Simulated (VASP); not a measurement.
Runs of VASP 6.6.1 on SrC2. It takes space group I4/mmm (No. 139, tetragonal). The conventional cell has a = 4.114 Å, b = 4.114 Å, c = 6.766 Å, α = 90.00°, β = 90.00°, γ = 90.00°. Sr (site symmetry 4/mmm) is surrounded by 10 C at 2.79 to 2.97 Å. C (site symmetry 4mm) is surrounded by 1 C at 1.19 Å. 

| level | potentials or basis | further INCAR settings | gap on the mesh (eV) |
| --- | --- | --- | --- |
| LDA | VASP PAW LDA potentials, release 64 (Sr_sv, C) | ALGO = Fast; EDIFF = 1e-06 | 1.75 |
| r2SCAN | VASP PAW PBE potentials, release 64 (Sr_sv, C) | ALGO = Normal; EDIFF = 1e-06 | 2.27 |
| PBE | VASP PAW PBE potentials, release 64 (Sr_sv, C) | ALGO = Fast; EDIFF = 1e-06 | (a) |
| PBEsol | VASP PAW PBE potentials, release 64 (Sr_sv, C) | ALGO = Fast; EDIFF = 1e-06 | 1.79 |

Alike in all rows: task band structure; no spin polarisation; cell as given; k mesh 10 × 10 × 10; cutoff (eV) 520; smearing gaussian 0.02 eV.

Problem. Fill in the values left out.

Solution. (a) 1.91.


A k mesh can miss the band edges, and the runs leave out spin-orbit coupling on Sr.

Wall time of the runs with 3 atoms in the input: LDA band structure, 85 s; PBE band structure, 88 s; PBEsol band structure, 89 s; r2SCAN band structure, 4 min. They ran on one MPI rank of Intel Xeon 6975P-C (Granite Rapids). The times give a sense of scale, and aren't a controlled comparison. The hosts were shared, so the times are rough.
